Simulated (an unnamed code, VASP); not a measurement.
# Ag (Silver) in two plane-wave programs

One calculation is typed for both programs; each brings its own data sets. How far apart do they land? The cell is taken from a series of runs on this material, whose earlier steps may have relaxed, scaled, displaced or heated it; both programs get it as it stands.

Program: the unnamed code. Level of theory: plane waves, with VASP 6.6.1 beside it; RPBE. Results are calculated unless marked as measured.

## 1. Set-up

The structure is cubic, space group Fm-3m (No. 225). The conventional cell has a = 4.211 Å, b = 4.211 Å, c = 4.211 Å, α = 90.00°, β = 90.00°, γ = 90.00°. Nearest to Ag lie 12 Ag at 2.98 Å.

## 2. VASP: relaxation of cell and atoms, RPBE

The relaxed volume is the usual yardstick between codes: in a stiff, nearly cubic crystal its relative difference is about their pressure difference at one cell divided by the bulk modulus.

Lines of VASP's logs that name or quote its potential files are left out.

Contents of INCAR:

```
SYSTEM = Ag
PREC = Accurate
ENCUT = 600
EDIFF = 1E-6
ISMEAR = 1
SIGMA = 0.2
LREAL = .FALSE.
LASPH = .TRUE.
NELM = 60
ALGO = Normal
ISIF = 3
LWAVE = .FALSE.
LCHARG = .FALSE.
GGA = RP
IBRION = 2
NSW = 80
EDIFFG = -0.001
```

Contents of POSCAR:

```
Ag
1.0
    0.0000000000      2.1054916603      2.1054916603
    2.1054916603      0.0000000000      2.1054916603
    2.1054916603      2.1054916603      0.0000000000
Ag
1
Direct
    0.0000000000      0.0000000000      0.0000000000
```

Contents of KPOINTS:

```
Automatic mesh
0
G
  20 20 20
  0 0 0
```

The projector-augmented-wave data sets are Ag (PBE family, release 64).

The run is started by

```sh
$ mpirun -np 1 vasp_std > vasp.out
```

Numbers of over 12 decimals in the logs are rounded to 6 here.

What it wrote:

```text
[banner, memory and clock lines left out]
POSCAR found type information on POSCAR Ag
 POSCAR found :  1 types and       1 ions
|                                                                             |
|                                                                             |
|     You enforced a specific xc type in the INCAR file but a different       |
|     [... a line on the potential file left out ...]
|     I HOPE YOU KNOW WHAT YOU ARE DOING!                                     |
|                                                                             |

 LDA part: xc-table for (Slater+PW92), standard interpolation
 POSCAR, INCAR and KPOINTS ok, starting setup
 FFT: planning ... GRIDC
 FFT: planning ... GRID_SOFT
 FFT: planning ... GRID
 WAVECAR not read
 entering main loop
N       E                     dE             d eps       ncg     rms          rms(c)
DAV:   1     0.496200224560E+02    0.49620E+02   -0.61797E+03  4688   0.123E+03
DAV:   2    -0.194982983590E+01   -0.51570E+02   -0.49063E+02  4694   0.216E+02
DAV:   3    -0.237372848920E+01   -0.42390E+00   -0.42380E+00  5378   0.245E+01
DAV:   4    -0.237471315655E+01   -0.98467E-03   -0.98465E-03  5315   0.110E+00
DAV:   5    -0.237472014483E+01   -0.69883E-05   -0.69893E-05  5146   0.844E-02    0.397E+00
DAV:   6    -0.220685597789E+01    0.16786E+00   -0.82350E-01  4715   0.986E+00    0.281E+00
DAV:   7    -0.220316785064E+01    0.36881E-02   -0.75565E-03  4959   0.101E+00    0.161E+00
DAV:   8    -0.220209541638E+01    0.10724E-02   -0.11638E-03  4754   0.409E-01    0.595E-02
DAV:   9    -0.220211143533E+01   -0.16019E-04   -0.11213E-05  5485   0.342E-02    0.176E-02
DAV:  10    -0.220212212928E+01   -0.10694E-04   -0.92649E-06  5009   0.415E-02    0.362E-03
DAV:  11    -0.220212181730E+01    0.31198E-06   -0.10463E-07  2464   0.363E-03
   1 F= -.22021218E+01 E0= -.22021989E+01  d E =-.220212E+01
       N       E                     dE             d eps       ncg     rms          rms(c)
DAV:   1    -0.220245672138E+01   -0.33459E-03   -0.61291E-03  4697   0.960E-01    0.121E-01
DAV:   2    -0.220213242389E+01    0.32430E-03   -0.14869E-03  4701   0.416E-01    0.361E-02
DAV:   3    -0.220212723314E+01    0.51907E-05   -0.14700E-05  4710   0.382E-02    0.245E-02
DAV:   4    -0.220212780146E+01   -0.56832E-06   -0.26965E-06  4922   0.162E-02
   2 F= -.22021278E+01 E0= -.22022058E+01  d E =-.598416E-05
[... lines that VASP prints between these steps are left out, but for these:]
 reached required accuracy - stopping structural energy minimisation
```

OUTCAR, selected parts (step 2):

```text
 ion  position               nearest neighbor table
   1  0.000  0.000  0.000-

----------------------------------------------------------------------------------------

  volume of cell :      18.6677

  direct lattice vectors                    reciprocal lattice vectors
     0.000000000  2.105491660  2.105491660    -0.237474225  0.237474225  0.237474225
     2.105491660  0.000000000  2.105491660     0.237474225 -0.237474225  0.237474225
     2.105491660  2.105491660  0.000000000     0.237474225  0.237474225 -0.237474225

 Following reciprocal coordinates:
            Coordinates               Weight
  0.000000  0.000000  0.000000      1.000000
  0.050000  0.000000  0.000000      8.000000
  0.100000  0.000000  0.000000      8.000000
  0.150000  0.000000  0.000000      8.000000
  0.200000  0.000000  0.000000      8.000000
  0.250000  0.000000  0.000000      8.000000
  0.300000  0.000000  0.000000      8.000000
  0.350000  0.000000  0.000000      8.000000
  0.400000  0.000000  0.000000      8.000000
  0.450000  0.000000  0.000000      8.000000
  0.500000  0.000000  0.000000      4.000000
  0.050000  0.050000  0.000000      6.000000
  0.100000  0.050000  0.000000     24.000000
  0.150000  0.050000  0.000000     24.000000
  0.200000  0.050000  0.000000     24.000000
  0.250000  0.050000  0.000000     24.000000
  0.300000  0.050000  0.000000     24.000000
  0.350000  0.050000  0.000000     24.000000
  0.400000  0.050000  0.000000     24.000000
  0.450000  0.050000  0.000000     24.000000
  0.500000  0.050000  0.000000     24.000000
 -0.450000  0.050000  0.000000     24.000000
 -0.400000  0.050000  0.000000     24.000000
 -0.350000  0.050000  0.000000     24.000000
 [... further k-points ...]
   k-points           NKPTS =    256   k-points in BZ     NKDIM =    256   number of bands    NBANDS=      9
   number of dos      NEDOS =    301   number of ions     NIONS =      1
   total plane-waves  NPLWV =  13824
   dimension x,y,z NGX =    24 NGY =   24 NGZ =   24
   dimension x,y,z NGXF=    48 NGYF=   48 NGZF=   48
   ions per type =               1
[...]
k-point     5 :       0.2000    0.0000    0.0000
  band No.  band energies     occupation
      1       1.2824      2.00000
      2       2.8596      2.00000
      3       3.0489      2.00000
      4       3.0489      2.00000
      5       3.7607      2.00000
      6       3.7607      2.00000
      7      19.7828      0.00000
      8      23.8670      0.00000
      9      26.1935      0.00000

 k-point     6 :       0.2500    0.0000    0.0000
  band No.  band energies     occupation
      1       1.5560      2.00000
      2       3.0463      2.00000
      3       3.0463      2.00000
      4       3.1650      2.00000
      5       3.8599      2.00000
      6       3.8599      2.00000
      7      17.8996      0.00000
      8      23.6460      0.00000
      9      25.9616      0.00000

 k-point     7 :       0.3000    0.0000    0.0000
  band No.  band energies     occupation
      1       1.6438      2.00000
      2       3.0065      2.00000
      3       3.0065      2.00000
      4       3.8033      2.00000
      5       4.0053      2.00000
      6       4.0053      2.00000
      7      16.0387      0.00000
      8      23.3105      0.00000
      9      25.5943      0.00000

 [... further k-points ...]

------------------------ aborting loop because EDIFF is reached ----------------------------------------

  FORCE on cell =-STRESS in cart. coord.  units (eV):
  Direction    XX          YY          ZZ          XY          YZ          ZX
  --------------------------------------------------------------------------------------
  augment    91.97205    91.97205    91.97205     0.00000     0.00000     0.00000
  -------------------------------------------------------------------------------------
  Total       -0.0003939     -0.0003939     -0.0003939      0.0000000      0.0000000     -0.0000000
  in kB       -0.0338587     -0.0338587     -0.0338587      0.0000000      0.0000000     -0.0000000
  external PRESSURE =      -0.0338587 kB  Pullay stress =       0.0000000 kB

 VOLUME and BASIS-vectors are now :
 -----------------------------------------------------------------------------
  energy-cutoff  :      600.00
  volume of cell :       18.64
      direct lattice vectors                 reciprocal lattice vectors
     0.000000000  2.104474771  2.104474771    -0.237588973  0.237588973  0.237588973
     2.104474771 -0.000000000  2.104474771     0.237588973 -0.237588973  0.237588973
     2.104474771  2.104474771  0.000000000     0.237588973  0.237588973 -0.237588973

 POSITION                                       TOTAL-FORCE (eV/Angst)
 -----------------------------------------------------------------------------------
      2.10447      4.20895      2.10447         0.000000      0.000000     -0.000000
 -----------------------------------------------------------------------------------
    total drift:                               -0.000000     -0.000000      0.000000

  FREE ENERGIE OF THE ION-ELECTRON SYSTEM (eV)
  ---------------------------------------------------
  free  energy   TOTEN  =        -2.2021278015 eV

  energy  without entropy=       -2.2023617247  energy(sigma->0) =       -2.20220578

 reached required accuracy - stopping structural energy minimisation

[... 17 further parts left out ...]
```

CONTCAR:

```
Ag
   1.00000000000000
     0.0000000000000000    2.1044747705921796    2.1044747705921796
     2.1044747705921796   -0.0000000000000000    2.1044747705921796
     2.1044747705921796    2.1044747705921796    0.0000000000000000
  Ag
     1
Direct
     1.0000000000000000    0.0000000000000000    1.0000000000000000
```

## 3. The unnamed code: relaxation of cell and atoms, RPBE

The unnamed code runs on its default PAW (the set named soft_2) files.

The same cell, functional, mesh and smearing now go to the unnamed code, which takes its cutoff from its data sets.

Contents of input.yaml:

```yaml
crystal:
  lattice:
    - [0.0, 2.1054916603, 2.1054916603]
    - [2.1054916603, 0.0, 2.1054916603]
    - [2.1054916603, 2.1054916603, 0.0]
  atoms:
    - { symbol: Ag, position: [0.0, 0.0, 0.0] }
kpoints:
  mp_grid: { grid: [20, 20, 20] }
hamiltonian:
  xc: rpbe
scf:
  occupations: { method: methfessel_paxton, width: 0.2 }
output:
  forces: true
  stress: true
  eigenvalues: true
relax:
  adjacent_minimum: "off"
  f_tol: 0.001
  max_steps: 60
  cell: { stress_tol: 0.01 }
```

The run is started by

```sh
$ dft run input.yaml --threads 4 --pin off --max-ram 7168MiB --backend cpu --events-out ev --progress --plain --runs-dir out
```

What it wrote:

```text
Engine: dft, x86_64-unknown-linux-gnu
Pseudopotentials: kind: paw
Pseudopotential: Ag, paw, valence charge 19, recommended cutoff 420 eV (normal), Ag.paw
Functional definition: RPBE
  parameter kappa = 0.804
  parameter beta = 0.066725
  exchange = rpbe_x(kappa = kappa, mu = beta*pi^2/3)
  correlation = pbe_c(beta = beta)
Crystal: 1 atoms, lattice volume = 18.668 Å³
Basis set: ecut = 420 eV, 339 PW (Γ), exchange–correlation on 40×40×40 points (8 copies of the dense FFT grid, shifted against one another)
Bands: 14, of which v1, the nominal top of the filled ones, is band 10 counted from 1 (9 counted from 0)
Symmetry: 48 space group operations
Space group: Fm-3m (ITA 225), of the structure as read, at distance tolerance 2.7e-5 Å
k-points: 256 of 8000
Non-local potential: Ag, projectors of the file, l = 0: 3, l = 1: 2, l = 2: 2, l = 3: 1
PAW form: soft (Blöchl's): semilocal exchange-correlation on the pseudo side does not see the compensation charge
PAW frozen core: Ag, regenerated for the run's functional, and the local potential with it (the file was generated under x = pbe(κ = 0.804, μ = 0.219515), c = pbe(β = 0.066725))
PAW one-centre angular grid: Ag, 590 points (default); XC on 64 Gauss nodes
Initial density: superposition of atomic densities (neutral atoms: chi_scale 0, normalization atom), corrected by the library's trained network
Initial wavefunctions: pseudopotential atomic-orbital guess
Functional: x = rpbe, c = pbe(β = 0.066725)
SCF iter   1: F=—  HF=-7598.545742 eV  |F-HF|=—  |Δ(HF+E_count)|=         —  Δρ=4.94e-3  dr2=4.19e-3  ethr=1.77e-3  ⟨swp⟩=4.0  Hψ=16891  notcnv=0
preconditioner: auto → none  [metal: Δε(μ)=0.111 eV  Ē_g=15.468 eV  σ=0.200 eV  W_gap=0.41  n_scr=8 (ndim 8)  ℏωp=28.5 eV  f_vac=0.000  D(μ)=0.22/eV (n_scr^D=0)  sad-step TF]
SCF iter   2: F=—  HF=-7598.544896 eV  |F-HF|=—  |Δ(HF+E_count)|=   8.46e-4  S|Δr|=    0.00e0  Δρ=1.58e-3  dr2=3.35e-4  ethr=2.20e-5  ⟨swp⟩=1.4  Hψ=6073  notcnv=0
SCF iter   3: F=—  HF=-7598.544869 eV  |F-HF|=—  |Δ(HF+E_count)|=   2.70e-5  S|Δr|=    0.00e0  Δρ=5.21e-4  dr2=1.33e-5  ethr=1.76e-6  ⟨swp⟩=2.4  Hψ=4760  notcnv=0
SCF iter   4: F=—  HF=-7598.544873 eV  |F-HF|=—  |Δ(HF+E_count)|=   4.32e-6  S|Δr|=    0.00e0  Δρ=5.56e-5  dr2=2.18e-7  ethr=7.02e-8  ⟨swp⟩=2.1  Hψ=5568  notcnv=0
SCF iter   5: F=-7598.544873 eV  HF=-7598.544873 eV  |F-HF|=1.76e-10  |Δ(HF+E_count)|=   3.51e-7  S|Δr|=    0.00e0  Δρ=3.96e-6  dr2=1.69e-9  ethr=5.26e-10  ⟨swp⟩=5.7  Hψ=16436  notcnv=0
SCF 1 converged in 5 iterations: F = -7598.544873 eV  dr2 = 1.69e-9
  greatest PAW one-centre occupation: 1.000 electrons in one spin orbital (limit 2), on the Ag atom at site 0 (counted from 0), in its partial waves of l = 0
relax step   1: F+E_penalty+E_count = -7598.54487348 eV  Δ(F+E_penalty+E_count) = +0.000e0 eV  max|allowed force component| = 0.000e0 eV/Å  Δτ_max = 0.0000 Å  P = -0.004 GPa  Ω = 18.668 Å³  (5 SCF iters, dr2 threshold 1.00e-7 eV, accepted)
Initial density: handed on by an earlier stage of this run
Initial wavefunctions: pseudopotential atomic-orbital guess (no wavefunctions were taken with the density)
iter 1 solved again at ethr=2.04e-11 eV; its pass at ethr=3.10e-3 eV (dr2=3.87e-9 eV) is discarded
SCF iter   1: F=—  HF=-7598.544873 eV  |F-HF|=—  |Δ(HF+E_count)|=         —  Δρ=3.99e-6  dr2=1.72e-9  ethr=2.04e-11  ⟨swp⟩=4.7  Hψ=30639  notcnv=0
preconditioner: auto → none  [metal: Δε(μ)=0.042 eV  Ē_g=15.413 eV  σ=0.200 eV  W_gap=0.17  n_scr=8 (ndim 8)  ℏωp=28.5 eV  f_vac=0.000  D(μ)=0.21/eV (n_scr^D=0)]
SCF iter   2: F=—  HF=-7598.544873 eV  |F-HF|=—  |Δ(HF+E_count)|=   1.59e-7  S|Δr|=    0.00e0  Δρ=2.11e-6  dr2=3.73e-10  ethr=9.05e-12  ⟨swp⟩=2.1  Hψ=5042  notcnv=0
SCF iter   3: F=—  HF=-7598.544873 eV  |F-HF|=—  |Δ(HF+E_count)|=  1.25e-10  S|Δr|=    0.00e0  Δρ=1.08e-6  dr2=6.83e-11  ethr=1.96e-12  ⟨swp⟩=2.0  Hψ=4938  notcnv=0
SCF iter   4: F=—  HF=-7598.544873 eV  |F-HF|=—  |Δ(HF+E_count)|=  1.63e-10  S|Δr|=    0.00e0  Δρ=2.06e-7  dr2=2.69e-12  ethr=3.60e-13 (applied; sched 1.00e-12)  ⟨swp⟩=2.1  Hψ=4864  notcnv=0
SCF iter   5: F=-7598.544873 eV  HF=-7598.544873 eV  |F-HF|=1.82e-12  |Δ(HF+E_count)|=  5.46e-12  S|Δr|=    0.00e0  Δρ=1.87e-8  dr2=2.41e-14  ethr=1.00e-12  ⟨swp⟩=4.2  Hψ=11047  notcnv=0
SCF 2 converged in 5 iterations: F = -7598.544873 eV  dr2 = 2.41e-14
relax step   2: F+E_penalty+E_count = -7598.54487348 eV  Δ(F+E_penalty+E_count) = -7.485e-10 eV  max|allowed force component| = 0.000e0 eV/Å  Δτ_max = 0.0000 Å  P = -0.005 GPa  Ω = 18.668 Å³  stress off target by 4.53e-3 GPa  SCF on the basis re-selected at this cell (its energy is not comparable with the rows above)  (5 SCF iters)
basis re-selected at this cell: Δ(F+E_penalty+E_count) = -7.485e-10 eV, ΔP = -0.000 GPa vs the last step (what re-selecting the basis moved, of the pressure what is left beyond the Pulay correction that the steps carried, after the strain that the cell walked since its last selection, with what the two solves' SCF thresholds leave and, on support functions, any second-order correction that the steps lacked; it is no  [...]
SCF converged after 5 iterations
Stability not checked: this state was not tested for a lower state beside it, because cold or Methfessel-Paxton smearing, or corrected tetrahedra, fill the levels in a way that the test cannot read (fill_not_monotonic; see scf.lower_state_search)
Free energy (F): -7598.544873 eV
Harris-Foulkes:  -7598.544873 eV  (|F-HF|=1.82e-12)
Internal energy: -7598.545118 eV  (E = F + TS)
E sigma→0 (E₀):  -7598.544935 eV
Entropy (-TS):   0.000244 eV (0.244 meV/atom)
Fermi energy:    15.567237 eV
--- Per-component energies (eV) ---
  E_band       = -264.336846
  E_kinetic    = 526.620125
  E_local      = -2334.637951  (includes V_loc(G=0)·N_el)
  E_nonlocal   = 79.294686
  E_hartree    = 1055.032104
  E_xc         = -184.684504
  E_vxc        = -234.182074  (∫ρ·V_xc dr)
  E_paw        = -3910.154897  (= ΣΔE_a)
  E_vpaw       = -411.496162  (= ΣTr[D̂ρ^β])
  E_aug_tail   = 0.000326  (compensation charges beyond the density's cutoff)
  E_ewald      = -2829.904373
  E_core_change = -0.110634  (= ΣΔE_core)
  E_smearing   = 0.000244  (= −TS)
  E_closure    = 0.000000  (closes the sum)
  Σ components = -7598.544873   (vs F -7598.544873, Δ=0.00e0)
--- Forces (eV/Å), atoms counted from 1 ---
  atom   1  Ag    -0.00000000     0.00000000     0.00000000
  max |Σ_I F_I| component: 8.22e-32 eV/Å
--- Stress (GPa, compression-positive) ---
       -0.004534       0.000000      -0.000000
        0.000000      -0.004534      -0.000000
        0.000000      -0.000000      -0.004534
  P = ⅓ Tr σ = -0.0045 GPa (-0.045 kbar)
--- Band table (eV; the first three rows and the last of 256) ---
  k-point 0: bands = [... 6 lower, 11.0461, 11.0461, 11.9232, 11.9232, 31.2250, 34.3276, 34.3276, 34.3276]
  k-point 1: bands = [... 6 lower, 11.0651, 11.0651, 11.9161, 11.9161, 31.2204, 33.6360, 34.3390, 34.3390]
  k-point 2: bands = [... 6 lower, 11.1159, 11.1159, 11.9010, 11.9010, 30.9627, 32.4459, 34.3607, 34.3607]
  k-point 255: bands = [... 6 lower, 10.8315, 11.9421, 12.7792, 21.1921, 21.1921, 21.9762, 23.2426, 37.2068]
--- Relaxed structure (1 steps of the walk, 1 accepted, 1 SCFs on fresh bases) ---
  F+E_penalty+E_count = -7598.54487348 eV   max|allowed force component| = 0.000e0 eV/Å   (the final SCF, on the basis selected at the relaxed cell)
  cell:  # Å, volume = 18.6677 Å³
    - [0.0, 2.1054916603, 2.1054916603]
    - [2.1054916603, 0.0, 2.1054916603]
    - [2.1054916603, 2.1054916603, 0.0]
  atoms:
    - { symbol: Ag, position: [0.0, 0.0, 0.0] }
```

Wall time 2 s (4 threads of AMD EPYC 7R43 (Zen 3), shared host); peak memory 0.38 GiB.

## 4. Differences

Known differences besides the potentials themselves: the data sets hold 19 valence electrons in the unnamed code (on its default PAW (the set named soft_2) files) and 11 in VASP; the cutoff is 420 eV in the unnamed code and 600 eV in VASP; the unnamed code makes its cores anew for this functional, VASP keeps those of its PBE data sets; the unnamed code adds a Pulay correction to the stress that steers its cell, VASP none. Total energies have different zeros and are not compared.

Compared:

| quantity | unnamed code | VASP | difference |
| --- | --- | --- | --- |
| volume (Å³) | 18.67 | 18.64 | +0.15 % |
| edge a after relaxation, in the typed setting (Å) | 2.978 | 2.976 | +0.05 % |

## 5. Results

* difference in volume (relaxation of cell and atoms, RPBE): 0.15 %

The difference in volume is 0.15 % (relaxation of cell and atoms, RPBE), within the 1.2 % picked in this series as the mark of a large difference, as far as the stopping tolerances let one tell. The data sets hold unlike numbers of valence electrons (19 in the unnamed code and 11 in VASP), so part of the differences may come from the potentials. How closely two codes agree says nothing of how well the functional describes the real material.

[Lines on the potential files, build, host, timing and source positions are cut from VASP's logs without a mark.]

[Logs are printed without paths, hosts, clocks, repeated set-up lines and the standing remarks that a program may print on its own settings, such as how far it seeks lower states.]

[Hosts, paths, dates, database ids (printed as entryN), source tags and the programs' standing remarks are cut or masked in the printed files.]

[VASP runs that did not converge can be left out without a line of their own.]
